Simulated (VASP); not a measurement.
# NaBi in VASP: single point with PBEsol

Aim: the single point of NaBi with PBEsol.

All numbers are computed with VASP 6.6.1; they aren't measurements. Logs are shortened: lines on timing, memory, paths and dates and some standing lists are left out, and cuts for length are marked.

## (1) The cell of the first run

The cell holds a slab with vacuum, 6 atoms: a = 3.405 Å, b = 3.405 Å, c = 28.168 Å, α = 90.00°, β = 90.00°, γ = 90.00°.

## (2) Single point, PBEsol

Input file INCAR:

```
PREC = Accurate
ENCUT = 520
EDIFF = 1E-6
ISMEAR = -1
SIGMA = 0.05
LREAL = F
LASPH = T
NELM = 60
ALGO = Normal
ISIF = 2
LWAVE = F
LCHARG = T
LDIPOL = T
IDIPOL = 3
DIPOL = 0.5 0.5 0.500
GGA = PS
LELF = T
LVHAR = T
LVACPOTAV = T
NBANDS = 42
```

Input file KPOINTS:

```
regular mesh
0
Gamma
  12 12 1
```

Input file POSCAR:

```
NaBi
1.0
    3.4052036200      0.0000000000      0.0000000000
    0.0000000000      3.4052036200      0.0000000000
    0.0000000000      0.0000000000     28.1678465500
Bi Na
3 3
Direct
    1.0000000000      1.0000000000      0.7159468810
    1.0000000000      1.0000000000      0.5422788249
    1.0000000000      1.0000000000      0.3704070630
    0.5000000000      0.5000000000      0.6289978688
    0.5000000000      0.5000000000      0.4568023540
    0.5000000000      0.5000000000      0.2840117720
```

Potentials or basis: VASP PAW PBE potentials, release 64 (Bi_d, Na_pv).

The run is started by

```bash
> cat potpaw_PBE.64/Bi_d/POTCAR potpaw_PBE.64/Na_pv/POTCAR > POTCAR
> mpirun -np 1 vasp_std > vasp.out
```

OUTCAR:

```text
PREC = Accurate
   ENCUT = 520
   EDIFF = 1E-6
   ISMEAR = -1
   LREAL = F
   LASPH = T
   NELM = 60
   ISIF = 2
   GGA = PS

 ion  position               nearest neighbor table
   1  0.000  0.000  0.716-
   2  0.000  0.000  0.542-
   3  0.000  0.000  0.370-
   4  0.500  0.500  0.629-
   5  0.500  0.500  0.457-
   6  0.500  0.500  0.284-

  LATTYP: Found a simple tetragonal cell.
 ALAT       =     3.4052036200
 C/A-ratio  =     8.2720006476

  Lattice vectors:

 A1 = (   3.4052036200,   0.0000000000,   0.0000000000)
 A2 = (   0.0000000000,   3.4052036200,   0.0000000000)
 A3 = (   0.0000000000,   0.0000000000,  28.1678465500)

Analysis of symmetry for initial positions (statically):
=====================================================================
 Subroutine PRICEL returns:
 Original cell was already a primitive cell.

 Routine SETGRP: Setting up the symmetry group for a
 simple tetragonal supercell.

 Subroutine GETGRP returns: Found  8 space group operations
 (whereof  8 operations were pure point group operations)
 out of a pool of 16 trial point group operations.

The static configuration has the point symmetry C_4v.

Analysis of symmetry for dynamics (positions and initial velocities):
=====================================================================
 Subroutine PRICEL returns:
 Original cell was already a primitive cell.

 Routine SETGRP: Setting up the symmetry group for a
 simple tetragonal supercell.

 Subroutine GETGRP returns: Found  8 space group operations
 (whereof  8 operations were pure point group operations)
 out of a pool of 16 trial point group operations.

The dynamic configuration has the point symmetry C_4v.

 Subroutine INISYM returns: Found  8 space group operations
 (whereof  8 operations are pure point group operations),
 and found     1 'primitive' translations

----------------------------------------------------------------------------------------

                                     Primitive cell

  volume of cell :     326.6178

  direct lattice vectors                    reciprocal lattice vectors
     3.405203620  0.000000000  0.000000000     0.293668195  0.000000000  0.000000000
     0.000000000  3.405203620  0.000000000     0.000000000  0.293668195  0.000000000
     0.000000000  0.000000000 28.167846550     0.000000000  0.000000000  0.035501471

  length of vectors
     3.405203620  3.405203620 28.167846550     0.293668195  0.293668195  0.035501471

  position of ions in fractional coordinates (direct lattice)
     0.000000000  0.000000000  0.715946881
     0.000000000  0.000000000  0.542278825
     0.000000000  0.000000000  0.370407063
     0.500000000  0.500000000  0.628997869
     0.500000000  0.500000000  0.456802354
     0.500000000  0.500000000  0.284011772

  ion indices of the primitive-cell ions
   primitive index   ion index
                 1           1
                 2           2
                 3           3
                 4           4
                 5           5
                 6           6

----------------------------------------------------------------------------------------

 KPOINTS: regular mesh

Automatic generation of k-mesh.
 Grid dimensions read from file:
 generate k-points for:   12   12    1

 Generating k-lattice:

  Cartesian coordinates                     Fractional coordinates (reciprocal lattice)
     0.024472350  0.000000000  0.000000000     0.083333333  0.000000000  0.000000000
     0.000000000  0.024472350  0.000000000     0.000000000  0.083333333  0.000000000
     0.000000000  0.000000000  0.035501471     0.000000000  0.000000000  1.000000000

  Length of vectors
     0.024472350  0.024472350  0.035501471

  Shift w.r.t. Gamma in fractional coordinates (k-lattice)
     0.000000000  0.000000000  0.000000000

 Subroutine IBZKPT returns following result:
 ===========================================

 Found     28 irreducible k-points:

 Following reciprocal coordinates:
            Coordinates               Weight
  0.000000  0.000000  0.000000      1.000000
  0.083333  0.000000  0.000000      4.000000
  0.166667  0.000000  0.000000      4.000000
  0.250000  0.000000  0.000000      4.000000
  0.333333  0.000000  0.000000      4.000000
  0.416667  0.000000  0.000000      4.000000
[... 16 lines left out ...]
  0.333333  0.333333  0.000000      4.000000
  0.416667  0.333333  0.000000      8.000000
 [... further k-points ...]
   k-points           NKPTS =     28   k-points in BZ     NKDIM =     28   number of bands    NBANDS=     42
   number of dos      NEDOS =    301   number of ions     NIONS =      6
   total plane-waves  NPLWV = 164640
   dimension x,y,z NGX =    28 NGY =   28 NGZ =  210
   dimension x,y,z NGXF=    56 NGYF=   56 NGZF=  420
   ions per type =               3   3
   NGX,Y,Z   is equivalent  to a cutoff of  13.67, 13.67, 12.39 a.u.
   NGXF,Y,Z  is equivalent  to a cutoff of  27.34, 27.34, 24.79 a.u.
 SYSTEM =  unknown system
   PREC   = accura    normal or accurate (medium, high low for compatibility)
   ISTART =      0    job   : 0-new  1-cont  2-samecut
   ICHARG =      2    charge: 1-file 2-atom 10-const
   ISPIN  =      1    spin polarized calculation?
   LNONCOLLINEAR =      F non collinear calculations
   LSORBIT =      F    spin-orbit coupling
   LASPH  =      T    aspherical Exc in radial PAW
   ENCUT  =  520.0 eV  38.22 Ry    6.18 a.u.   6.33  6.33 52.37*2*pi/ulx,y,z
   NELM   =     60;   NELMIN=  2; NELMDL= -5     # of ELM steps
   EDIFF  = 0.1E-05   stopping-criterion for ELM
   LREAL  =      F    real-space projection
   EDIFFG = 0.1E-04   stopping-criterion for IOM
   NSW    =      0    number of steps for IOM
   IBRION =     -1    ionic relax: 0-MD 1-quasi-New 2-CG
   NFREE  =      0    steps in history (QN), initial steepest desc. (CG)
   ISIF   =      2    stress and relaxation
   ISYM   =      2    0-nonsym 1-usesym 2-fastsym
   POTIM  = 0.5000    time-step for ionic-motion
   TEBEG  =    0.0;   TEEND  =   0.0 temperature during run
   PSTRESS=    0.0 pullay stress
   NELECT =      66.0000    total number of electrons
   NUPDOWN=      -1.0000    fix difference up-down
   EMIN   =  10.00;   EMAX   =-10.00  energy-range for DOS
   EFERMI =   0.00;   METHOD = LEGACY
   ISMEAR =    -1;   SIGMA  =   0.05  broadening in eV -4-tet -1-fermi 0-gaus
   EFERMI_NEDOS =   21; number of points for ismear=-14 and -15
   IALGO  =     38    algorithm
   IMIX   =      4    mixing-type and parameters
     AMIX     =   0.40;   BMIX     =  1.00
     AMIX_MAG =   1.60;   BMIX_MAG =  1.00
  volume/ion in A,a.u.               =      54.44       367.35
  Fermi-wavevector in a.u.,A,eV,Ry     =   0.960674  1.815411 12.556752  0.922895
  Thomas-Fermi vector in A             =   2.089979
   LORBIT       =      0    0 simple, 1 ext, 2 COOP (PROOUT), +10 PAW based schemes
   GGA     = PS    functional components
   LHFCALC =     F    Hartree Fock is set to
   AEXX    =    0.0000 exact exchange contribution
   IVDW    =     0    specifies the selected vdW correction
   LEPSILON=     F    determine dielectric tensor
   LRPA    =     F    only Hartree local field effects (RPA)
 non-spin polarized calculation
  energy-cutoff  :      520.00
  volume of cell :      326.62
 maximum number of plane-waves:      8841
 NGX is ok and might be reduce to    28
   NGX = 13   NGY = 13   NGZ =105

 number of electron      66.0000003 magnetization

 dipolmoment           0.000000      0.000000      0.118246 electrons x Angstroem

 Free energy of the ion-electron system (eV)
  ---------------------------------------------------
  ext. energy  EPLUGINS =         0.00000000
  ---------------------------------------------------
  free energy    TOTEN  =       -18.11156143 eV

  energy without entropy =      -18.08999878  energy(sigma->0) =      -18.10078011

 E-fermi :   0.5702     XC(G=0):  -5.3464

 val. band max:        0.5690806606   @ k =   0.4167   0.2500   0.0000
 cond. band min:       0.6128751423   @ k =   0.2500   0.0000   0.0000
 fundamental gap:      0.0437944817
 Fermi energy:         0.5702152479

 k-point     1 :       0.0000    0.0000    0.0000
  band No.  band energies     occupation
      1     -24.3779      2.00000
      2     -24.3498      2.00000
      3     -24.3498      2.00000
      4     -23.6609      2.00000
      5     -23.6484      2.00000
      6     -23.6484      2.00000
[... 34 lines left out ...]
     41       4.6360      0.00000
     42       5.7070      0.00000

 k-point     2 :       0.0833    0.0000    0.0000
  band No.  band energies     occupation
      1     -24.3776      2.00000
      2     -24.3531      2.00000
      3     -24.3495      2.00000
      4     -23.6606      2.00000
      5     -23.6519      2.00000
      6     -23.6481      2.00000
[... 34 lines left out ...]
     41       4.7457      0.00000
     42       5.8149      0.00000

 k-point     3 :       0.1667    0.0000    0.0000
  band No.  band energies     occupation
      1     -24.3766      2.00000
      2     -24.3620      2.00000
      3     -24.3487      2.00000
      4     -23.6613      2.00000
      5     -23.6595      2.00000
      6     -23.6472      2.00000
[... 34 lines left out ...]
     41       5.0034      0.00000
     42       5.9983      0.00000

 k-point     4 :       0.2500    0.0000    0.0000
  band No.  band energies     occupation
      1     -24.3754      2.00000
      2     -24.3742      2.00000
      3     -24.3476      2.00000
      4     -23.6742      2.00000
      5     -23.6581      2.00000
      6     -23.6461      2.00000
[... 844 lines left out ...]
     41       5.4408      0.00000
     42       5.5392      0.00000

 k-point    23 :       0.3333    0.3333    0.0000
  band No.  band energies     occupation
      1     -24.3827      2.00000
      2     -24.3818      2.00000
      3     -24.3699      2.00000
      4     -23.6828      2.00000
      5     -23.6820      2.00000
      6     -23.6521      2.00000
[... 34 lines left out ...]
     41       5.4609      0.00000
     42       5.5241      0.00000

 k-point    24 :       0.4167    0.3333    0.0000
  band No.  band energies     occupation
      1     -24.3909      2.00000
      2     -24.3812      2.00000
      3     -24.3689      2.00000
      4     -23.6915      2.00000
      5     -23.6813      2.00000
      6     -23.6510      2.00000
[... 34 lines left out ...]
     41       4.9389      0.00000
     42       5.2250      0.00000

 [... further k-points ...]

------------------------ aborting loop because EDIFF is reached ----------------------------------------

  FORCE on cell =-STRESS in cart. coord.  units (eV):
  Direction    XX          YY          ZZ          XY          YZ          ZX
  --------------------------------------------------------------------------------------
  -------------------------------------------------------------------------------------
  Total       -1.9145362     -1.9145362     -0.2791059      0.0000000      0.0000000      0.0000000
  in kB       -9.3914868     -9.3914868     -1.3691145      0.0000000      0.0000000      0.0000000
  external PRESSURE =      -6.7173627 kB  Pullay stress =       0.0000000 kB

 VOLUME and BASIS-vectors are now :
 -----------------------------------------------------------------------------
  energy-cutoff  :      520.00
  volume of cell :      326.62
      direct lattice vectors                 reciprocal lattice vectors
     3.405203620  0.000000000  0.000000000     0.293668195  0.000000000  0.000000000
     0.000000000  3.405203620  0.000000000     0.000000000  0.293668195  0.000000000
     0.000000000  0.000000000 28.167846550     0.000000000  0.000000000  0.035501471

 POSITION                                       TOTAL-FORCE (eV/Angst)
 -----------------------------------------------------------------------------------
      0.00000      0.00000     20.16668        -0.000000     -0.000000     -0.001840
      0.00000      0.00000     15.27483         0.000000     -0.000000     -0.026936
      0.00000      0.00000     10.43357         0.000000     -0.000000     -0.241477
      1.70260      1.70260     17.71752         0.000000     -0.000000      0.053179
      1.70260      1.70260     12.86714         0.000000     -0.000000      0.013215
      1.70260      1.70260      8.00000         0.000000      0.000000      0.203858
 -----------------------------------------------------------------------------------
    total drift:                                0.000000      0.000000      0.003163

  FREE ENERGIE OF THE ION-ELECTRON SYSTEM (eV)
  ---------------------------------------------------
  free  energy   TOTEN  =       -18.1115614330 eV

  energy  without entropy=      -18.0899987803  energy(sigma->0) =      -18.10078011

 vacuum level on the upper side and lower side of the slab         5.371         3.525
```

It took 8.3 min on 1 thread of AMD EPYC 7R13 (Zen 3), shared host; peak memory 0.56 GiB.

Results:

```
Free energy            : -18.1116 eV
Largest force          : 0.241 eV/Å
Band gap on the k mesh : zero (bands 33 and 34 overlap by 3.54 eV)
```

Forces in eV/Å, atoms in the order of the input:
```
Bi   0.000  0.000 -0.002
Bi   0.000  0.000 -0.027
Bi   0.000  0.000 -0.241
Na   0.000  0.000  0.053
Na   0.000  0.000  0.013
Na   0.000  0.000  0.204
```

Caveat: the PAW data sets were made with another functional, which shifts forces and pressure a little; spin-orbit coupling is left out, which moves the levels of the heavy elements.

The gap in the log of VASP goes by the Fermi energy; the results here count the filled bands.